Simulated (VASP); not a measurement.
# Ag3Au4 in VASP: a series of runs

One slab, Ag3Au4, is run at these levels: PBEsol, RPBE, revPBE, PW91; tasks: relaxation of the atoms.

Program: VASP 6.6.1. These are calculated values, not measurements. Logs are shortened: lines on timing, memory, paths and dates and some standing lists are left out, and cuts for length are marked.

## (1) Starting point

The cell holds a slab with vacuum, 7 atoms: a = 2.915 Å, b = 2.915 Å, c = 29.192 Å, α = 90.00°, β = 90.00°, γ = 120.00°.

## (2) Relaxation of the atoms, PBEsol

INCAR reads:

```
SYSTEM = Ag3Au4
ALGO     = Fast           ! electronic algorithm
DIPOL    = 0.5 0.5 0.500
EDIFF    = 1E-7           ! SCF threshold, eV
EDIFFG   = -0.02          ! ionic threshold
ENCUT    = 520            ! plane-wave cutoff, eV
GGA      = PS             ! functional
IBRION   = 2              ! ionic algorithm
IDIPOL   = 3            
ISIF     = 2              ! what is computed and relaxed
ISMEAR   = -1             ! smearing method
LASPH    = .True.         ! aspherical terms in the spheres
LCHARG   = .False.        ! write CHGCAR
LDIPOL   = .True.       
LREAL    = .False.        ! projectors in reciprocal space
LWAVE    = .False.        ! write WAVECAR
NELM     = 60             ! most SCF steps
NSW      = 40             ! ionic steps
PREC     = Accurate       ! precision mode
SIGMA    = 0.05           ! smearing width, eV
```

KPOINTS reads:

```
k-points
0
Gamma
  7 7 1
  0 0 0
```

POSCAR reads:

```
Ag3Au4
1.0
    2.9151757342      0.0000000000      0.0000000000
   -1.4575878671      2.5246162423      0.0000000000
    0.0000000000      0.0000000000     29.1919232349
Au Ag
4 3
Selective dynamics
Direct
    0.3333333333      0.6666666667      0.2569203796  F F F
    0.0000000000      0.0000000000      0.4189734599  F F F
    0.6666666667      0.3333333333      0.5810265401  T T T
    0.3333333334      0.6666666667      0.7430796204  T T T
    0.6666666667      0.3333333333      0.3379469198  F F F
    0.3333333334      0.6666666667      0.5000000000  T T T
    0.0000000000      0.0000000000      0.6620530802  T T T
```

Potentials or basis: VASP PAW PBE potentials, release 64 (Au, Ag).

Launch:

```bash
cat potpaw_PBE.64/Au/POTCAR potpaw_PBE.64/Ag/POTCAR > POTCAR
mpirun -np 1 vasp_std > vasp.out
```

OUTCAR:

```text
SYSTEM = Ag3Au4
   EDIFF = 1E-7
   EDIFFG = -0.02
   ENCUT = 520
   GGA = PS
   IBRION = 2
   ISIF = 2
   ISMEAR = -1
   LASPH = .True.
   LREAL = .False.
   NELM = 60
   NSW = 40
   PREC = Accurate

 ion  position               nearest neighbor table
   1  0.333  0.667  0.257-   5 2.90   5 2.90   5 2.90
   2  0.000  0.000  0.419-   6 2.90   5 2.90   6 2.90   5 2.90   6 2.90   5 2.90
   3  0.667  0.333  0.581-   6 2.90   7 2.90   7 2.90   6 2.90   6 2.90   7 2.90
   4  0.333  0.667  0.743-   7 2.90   7 2.90   7 2.90
   5  0.667  0.333  0.338-   2 2.90   2 2.90   2 2.90   1 2.90   1 2.90   1 2.90
   6  0.333  0.667  0.500-   3 2.90   2 2.90   2 2.90   2 2.90   3 2.90   3 2.90
   7  0.000  0.000  0.662-   3 2.90   3 2.90   3 2.90   4 2.90   4 2.90   4 2.90

  LATTYP: Found a hexagonal cell.
 ALAT       =     2.9151757342
 C/A-ratio  =    10.0137782064

  Lattice vectors:

 A1 = (   2.9151757342,   0.0000000000,   0.0000000000)
 A2 = (  -1.4575878671,   2.5246162423,   0.0000000000)
 A3 = (   0.0000000000,   0.0000000000,  29.1919232349)

Analysis of symmetry for initial positions (statically):
=====================================================================
 Subroutine PRICEL returns:
 Original cell was already a primitive cell.

 Routine SETGRP: Setting up the symmetry group for a
 hexagonal supercell.

 Subroutine GETGRP returns: Found 12 space group operations
 (whereof  6 operations were pure point group operations)
 out of a pool of 24 trial point group operations.

The static configuration has the point symmetry C_3v.
 The point group associated with its full space group is D_3d.

Analysis of symmetry for dynamics (positions and initial velocities):
=====================================================================
 Subroutine PRICEL returns:
 Original cell was already a primitive cell.

 Routine SETGRP: Setting up the symmetry group for a
 hexagonal supercell.

 Subroutine GETGRP returns: Found 12 space group operations
 (whereof  6 operations were pure point group operations)
 out of a pool of 24 trial point group operations.

The dynamic configuration has the point symmetry C_3v.
 The point group associated with its full space group is D_3d.

Analysis of constrained symmetry for selective dynamics:
[... 154 lines left out ...]

  energy without entropy =      -25.16981893  energy(sigma->0) =      -25.17514042

------------------------ aborting loop because EDIFF is reached ----------------------------------------

  FORCE on cell =-STRESS in cart. coord.  units (eV):
  Direction    XX          YY          ZZ          XY          YZ          ZX
  --------------------------------------------------------------------------------------
  -------------------------------------------------------------------------------------
  Total       -5.9411744     -5.9411744     -3.9249663      0.0000000      0.0000000      0.0000000
  in kB      -44.3057467    -44.3057467    -29.2700655      0.0000000      0.0000000      0.0000000
  external PRESSURE =     -39.2938530 kB  Pullay stress =       0.0000000 kB
[... 104 lines left out ...]
  FREE ENERGIE OF THE ION-ELECTRON SYSTEM (eV)
  ---------------------------------------------------
  free  energy   TOTEN  =       -25.1934459738 eV

  energy  without entropy=      -25.1826298607  energy(sigma->0) =      -25.18803792

 dipolmoment           0.000000      0.000000      0.001723 electrons x Angstroem

[... ionic steps 4 to 12 ...]

--------------------------------------- Ionic step       13  -------------------------------------------

 number of electron      77.0000004 magnetization

------------------------ aborting loop because EDIFF is reached ----------------------------------------
[... 38 lines left out ...]
 number of electron      77.0000004 magnetization

------------------------ aborting loop because EDIFF is reached ----------------------------------------

 vacuum level on the upper side and lower side of the slab       (xc-potential included)        -0.072        -0.002

  FORCE on cell =-STRESS in cart. coord.  units (eV):
  Direction    XX          YY          ZZ          XY          YZ          ZX
  --------------------------------------------------------------------------------------
  -------------------------------------------------------------------------------------
  Total       -4.9705608     -4.9705608     -1.5357549     -0.0000000      0.0000000      0.0000000
  in kB      -37.0674877    -37.0674877    -11.4527468     -0.0000000      0.0000000      0.0000000
  external PRESSURE =     -28.5292407 kB  Pullay stress =       0.0000000 kB
[... 28 lines left out ...]
--------------------------------------- Ionic step       15  -------------------------------------------

 number of electron      77.0000003 magnetization

 dipolmoment           0.000000      0.000000     -0.002523 electrons x Angstroem

 Free energy of the ion-electron system (eV)
  ---------------------------------------------------
  ext. energy  EPLUGINS =         0.00000000
  ---------------------------------------------------
  free energy    TOTEN  =       -25.21527579 eV

  energy without entropy =      -25.20402195  energy(sigma->0) =      -25.20964887

 E-fermi :   2.3400     XC(G=0):  -7.6001

 val. band max:        2.2504785995   @ k =   0.0000   0.0000   0.0000
 cond. band min:       2.3461018918   @ k =   0.4286  -0.0000   0.0000
 fundamental gap:      0.0956232923
 Fermi energy:         2.3400294091

 k-point     1 :       0.0000    0.0000    0.0000
  band No.  band energies     occupation
      1      -6.2940      2.00000
      2      -5.7945      2.00000
      3      -4.9944      2.00000
      4      -4.8008      2.00000
      5      -4.0912      2.00000
      6      -3.8655      2.00000
[... 381 lines left out ...]
     45       7.5003      0.00000
     46       8.0857      0.00000

------------------------ aborting loop because EDIFF is reached ----------------------------------------

 vacuum level on the upper side and lower side of the slab       (xc-potential included)        -0.039         0.021

  FORCE on cell =-STRESS in cart. coord.  units (eV):
  Direction    XX          YY          ZZ          XY          YZ          ZX
  --------------------------------------------------------------------------------------
  -------------------------------------------------------------------------------------
  Total       -4.9317779     -4.9317779     -1.4449409     -0.0000000      0.0000000      0.0000000
  in kB      -36.7782677    -36.7782677    -10.7755100     -0.0000000      0.0000000      0.0000000
  external PRESSURE =     -28.1106818 kB  Pullay stress =       0.0000000 kB
[... 22 lines left out ...]
  FREE ENERGIE OF THE ION-ELECTRON SYSTEM (eV)
  ---------------------------------------------------
  free  energy   TOTEN  =       -25.2152757929 eV

  energy  without entropy=      -25.2040219456  energy(sigma->0) =      -25.20964887

 reached required accuracy - stopping structural energy minimisation

 vacuum level on the upper side and lower side of the slab         7.656         7.718
```

Wall time 9.2 min (1 thread of Intel Xeon 6975P-C (Granite Rapids), shared host); peak memory 0.44 GiB.

What came out:

* Free energy: -25.2153 eV
* Energy gained by relaxing: 5.0 meV/atom
* Ionic steps: 15
* Band gap on the k mesh: none (metal or under the smearing width)

Step by step:
```csv
step,energy change (eV),largest force (eV/Å),pressure (GPa)
1,0.0000,0.3633,-3.93
2,-0.0062,0.3604,-3.86
3,-0.0130,0.3546,-3.66
4,-0.0131,0.3538,-3.64
5,-0.0164,0.3535,-3.58
6,-0.0197,0.3532,-3.45
7,-0.0198,0.3531,-3.41
8,-0.0231,0.3520,-3.34
9,-0.0254,0.3507,-3.22
10,-0.0290,0.3496,-3.15
11,-0.0344,0.3459,-2.92
12,-0.0344,0.3456,-2.90
13,-0.0347,0.3454,-2.85
14,-0.0347,0.3457,-2.85
15,-0.0348,0.3448,-2.81
```

Final structure:
```
CELL_PARAMETERS angstrom
2.91518 0.00000 0.00000
-1.45759 2.52462 0.00000
0.00000 0.00000 29.19192
ATOMIC_POSITIONS crystal
Au 0.33333 0.66667 0.25692
Au 0.00000 0.00000 0.41897
Au 0.66667 0.33333 0.57766
Au 0.33333 0.66667 0.73476
Ag 0.66667 0.33333 0.33795
Ag 0.33333 0.66667 0.49830
Ag 0.00000 0.00000 0.65684
```

Caveat: the PAW data sets were made with another functional, which shifts forces and pressure a little.

## (3) Relaxation of the atoms, RPBE

INCAR, as its differences from that of step 2:

```diff
@@ -6,3 +6,3 @@
 ENCUT    = 520            ! plane-wave cutoff, eV
-GGA      = PS             ! functional
+GGA      = RP             ! functional
 IBRION   = 2              ! ionic algorithm
```

KPOINTS is that of step 2.

POSCAR is that of step 2.

Potentials or basis: VASP PAW PBE potentials, release 64 (Au, Ag).

Launch:

```bash
cat potpaw_PBE.64/Au/POTCAR potpaw_PBE.64/Ag/POTCAR > POTCAR
mpirun -np 1 vasp_std > vasp.out
```

OUTCAR:

```text
SYSTEM = Ag3Au4
   EDIFF = 1E-7
   EDIFFG = -0.02
   ENCUT = 520
   GGA = RP
   IBRION = 2
   ISIF = 2
   ISMEAR = -1
   LASPH = .True.
   LREAL = .False.
   NELM = 60
   NSW = 40
   PREC = Accurate

 ion  position               nearest neighbor table
   1  0.333  0.667  0.257-   5 2.90   5 2.90   5 2.90
   2  0.000  0.000  0.419-   6 2.90   5 2.90   6 2.90   5 2.90   6 2.90   5 2.90
   3  0.667  0.333  0.581-   6 2.90   7 2.90   7 2.90   6 2.90   6 2.90   7 2.90
   4  0.333  0.667  0.743-   7 2.90   7 2.90   7 2.90
   5  0.667  0.333  0.338-   2 2.90   2 2.90   2 2.90   1 2.90   1 2.90   1 2.90
   6  0.333  0.667  0.500-   3 2.90   2 2.90   2 2.90   2 2.90   3 2.90   3 2.90
   7  0.000  0.000  0.662-   3 2.90   3 2.90   3 2.90   4 2.90   4 2.90   4 2.90

  LATTYP: Found a hexagonal cell.
 ALAT       =     2.9151757342
 C/A-ratio  =    10.0137782064
[... 416 lines left out ...]

 E-fermi :   2.7186     XC(G=0):  -7.5798

 val. band max:        2.4876011107   @ k =   0.0000   0.0000   0.0000
 cond. band min:       2.7331436403   @ k =   0.4286  -0.0000   0.0000
 fundamental gap:      0.2455425296
 Fermi energy:         2.7185555084

 k-point     1 :       0.0000    0.0000    0.0000
  band No.  band energies     occupation
      1      -5.5383      2.00000
      2      -5.1660      2.00000
      3      -4.4500      2.00000
      4      -4.3269      2.00000
      5      -3.4975      2.00000
      6      -3.3835      2.00000
[... 381 lines left out ...]
     45       7.8521      0.00000
     46       8.4818      0.00000

------------------------ aborting loop because EDIFF is reached ----------------------------------------

 vacuum level on the upper side and lower side of the slab       (xc-potential included)        -0.075        -0.107

  FORCE on cell =-STRESS in cart. coord.  units (eV):
  Direction    XX          YY          ZZ          XY          YZ          ZX
  --------------------------------------------------------------------------------------
  -------------------------------------------------------------------------------------
  Total        2.1600856      2.1600856      1.0297665      0.0000000     -0.0000000      0.0000000
  in kB       16.1086346     16.1086346      7.6793866      0.0000000     -0.0000000      0.0000000
  external PRESSURE =      13.2988853 kB  Pullay stress =       0.0000000 kB
[... 22 lines left out ...]
  FREE ENERGIE OF THE ION-ELECTRON SYSTEM (eV)
  ---------------------------------------------------
  free  energy   TOTEN  =       -17.1907538975 eV

  energy  without entropy=      -17.1813255940  energy(sigma->0) =      -17.18603975

 reached required accuracy - stopping structural energy minimisation

 vacuum level on the upper side and lower side of the slab         7.587         7.555
```

Wall time 9.5 min (1 thread of Intel Xeon 6975P-C (Granite Rapids), shared host); peak memory 0.44 GiB.

What came out:

* Free energy: -17.1908 eV
* Energy gained by relaxing: 6.6 meV/atom
* Ionic steps: 12
* Band gap on the k mesh: none (metal or under the smearing width)

Step by step:
| step | energy change (eV) | largest force (eV/Å) | pressure (GPa) |
| --- | --- | --- | --- |
| 1 | 0.0000 | 0.1808 | 2.53 |
| 2 | -0.0023 | 0.1800 | 2.49 |
| 3 | -0.0086 | 0.1781 | 2.37 |
| 4 | -0.0183 | 0.1745 | 2.16 |
| 5 | -0.0270 | 0.1747 | 1.76 |
| 6 | -0.0324 | 0.1659 | 1.69 |
| 7 | -0.0424 | 0.1757 | 1.51 |
| 8 | -0.0404 | 0.4005 | 1.22 |
| 9 | -0.0447 | 0.2875 | 1.37 |
| 10 | -0.0459 | 0.2796 | 1.35 |
| 11 | -0.0460 | 0.2808 | 1.35 |
| 12 | -0.0462 | 0.2706 | 1.33 |

Final structure:
```
Au Ag
1.0
     2.91518    0.00000    0.00000
    -1.45759    2.52462    0.00000
     0.00000    0.00000   29.19192
Au Ag
4 3
Direct
  0.33333 0.66667 0.25692
  0.00000 0.00000 0.41897
  0.66667 0.33333 0.58752
  0.33333 0.66667 0.75348
  0.66667 0.33333 0.33795
  0.33333 0.66667 0.50338
  0.00000 0.00000 0.67101
```

Caveat: the PAW data sets were made with another functional, which shifts forces and pressure a little.

## (4) Relaxation of the atoms, revPBE

INCAR, as its differences from that of step 3:

```diff
@@ -6,3 +6,3 @@
 ENCUT    = 520            ! plane-wave cutoff, eV
-GGA      = RP             ! functional
+GGA      = RE             ! functional
 IBRION   = 2              ! ionic algorithm
```

KPOINTS is that of step 3.

POSCAR is that of step 3.

Launch:

```bash
cat potpaw_PBE.64/Au/POTCAR potpaw_PBE.64/Ag/POTCAR > POTCAR
mpirun -np 1 vasp_std > vasp.out
```

Wall time 9.7 min (1 thread of Intel Xeon 6975P-C (Granite Rapids), shared host); peak memory 0.42 GiB.

Results (log left out):

```
Free energy               : -17.8646 eV
Energy gained by relaxing : 4.5 meV/atom
Ionic steps               : 13
Band gap on the k mesh    : none (metal or under the smearing width)
```

Step by step:
```tsv
step	energy change (eV)	largest force (eV/Å)	pressure (GPa)
1	0.0000	0.1285	1.91
2	-0.0016	0.1280	1.88
3	-0.0058	0.1271	1.80
4	-0.0122	0.1255	1.64
5	-0.0176	0.1716	1.36
6	-0.0200	0.1589	1.30
7	-0.0251	0.1229	1.15
8	-0.0266	0.1792	0.88
9	-0.0274	0.1210	0.97
10	-0.0293	0.1470	0.95
11	-0.0312	0.2139	0.91
12	-0.0312	0.2264	0.90
13	-0.0317	0.2229	0.90
```

Final structure:
```
Au Ag
1.0
     2.91518    0.00000    0.00000
    -1.45759    2.52462    0.00000
     0.00000    0.00000   29.19192
Au Ag
4 3
Direct
  0.33333 0.66667 0.25692
  0.00000 0.00000 0.41897
  0.66667 0.33333 0.58634
  0.33333 0.66667 0.75166
  0.66667 0.33333 0.33795
  0.33333 0.66667 0.50282
  0.00000 0.00000 0.66954
```

Levels at points of the mesh, in eV from the Fermi level:
```csv
k point,band 36,band 37,band 38,band 39,band 40,band 41,band 42,band 43
"(0.00, 0.00, 0.00)",-2.41,-2.04,-2.04,-2.01,-2.01,-1.97,-0.21,0.28
```

Caveat: the PAW data sets were made with another functional, which shifts forces and pressure a little.

## (5) Relaxation of the atoms, PW91

INCAR, as its differences from that of step 4:

```diff
@@ -6,3 +6,3 @@
 ENCUT    = 520            ! plane-wave cutoff, eV
-GGA      = RE             ! functional
+GGA      = 91             ! functional
 IBRION   = 2              ! ionic algorithm
```

KPOINTS is that of step 4.

POSCAR is that of step 4.

Launch:

```bash
cat potpaw_PBE.64/Au/POTCAR potpaw_PBE.64/Ag/POTCAR > POTCAR
mpirun -np 1 vasp_std > vasp.out
```

It took 8.5 min on 1 thread of Intel Xeon 6975P-C (Granite Rapids), shared host; peak memory 0.43 GiB.

The run converged. Its results:

```
Free energy               : -21.1775 eV
Energy gained by relaxing : 1.5 meV/atom
Ionic steps               : 12
Band gap on the k mesh    : none (metal or under the smearing width)
```

Step by step:
| step | energy change (eV) | largest force (eV/Å) | pressure (GPa) |
| --- | --- | --- | --- |
| 1 | 0.0000 | 0.1234 | 0.61 |
| 2 | -0.0008 | 0.1226 | 0.61 |
| 3 | -0.0019 | 0.1209 | 0.60 |
| 4 | -0.0020 | 0.1203 | 0.60 |
| 5 | -0.0027 | 0.1200 | 0.58 |
| 6 | -0.0045 | 0.1194 | 0.52 |
| 7 | -0.0069 | 0.1186 | 0.40 |
| 8 | -0.0078 | 0.1697 | 0.19 |
| 9 | -0.0081 | 0.1263 | 0.26 |
| 10 | -0.0092 | 0.1163 | 0.22 |
| 11 | -0.0106 | 0.1194 | 0.11 |
| 12 | -0.0106 | 0.1336 | 0.08 |

Final structure:
```yaml
crystal:
  lattice:
    - [2.91518, 0.00000, 0.00000]
    - [-1.45759, 2.52462, 0.00000]
    - [0.00000, 0.00000, 29.19192]
  atoms:
    - { symbol: Au, position: [0.33333, 0.66667, 0.25692] }
    - { symbol: Au, position: [0.00000, 0.00000, 0.41897] }
    - { symbol: Au, position: [0.66667, 0.33333, 0.58439] }
    - { symbol: Au, position: [0.33333, 0.66667, 0.74731] }
    - { symbol: Ag, position: [0.66667, 0.33333, 0.33795] }
    - { symbol: Ag, position: [0.33333, 0.66667, 0.50181] }
    - { symbol: Ag, position: [0.00000, 0.00000, 0.66642] }
```

Levels at points of the mesh, in eV from the Fermi level:
```
           k point  band 35  band 36  band 37  band 38  band 39  band 40  band 41  band 42  band 43  band 44
(0.00, 0.00, 0.00)    -2.40    -2.40    -2.01    -2.01    -1.99    -1.99    -1.96    -0.20     0.30     4.18
```

Caveat: the PAW data sets were made with another functional, which shifts forces and pressure a little.

## (6) Overview

```tsv
level	gap on the mesh (eV)
PBEsol	none
RPBE	none
revPBE	none
PW91	none
```

Alike in all rows: task relaxation of the atoms; potentials or basis VASP PAW PBE potentials, release 64 (Au, Ag); no spin polarisation; cell atoms relaxed; k mesh 7 × 7 × 1; cutoff (eV) 520; smearing fermi-dirac 0.05 eV.

Caveats: the PAW data sets were made with another functional, which shifts forces and pressure a little.

Total energies depend on the potentials used, so only differences within one code and one set of settings carry meaning.
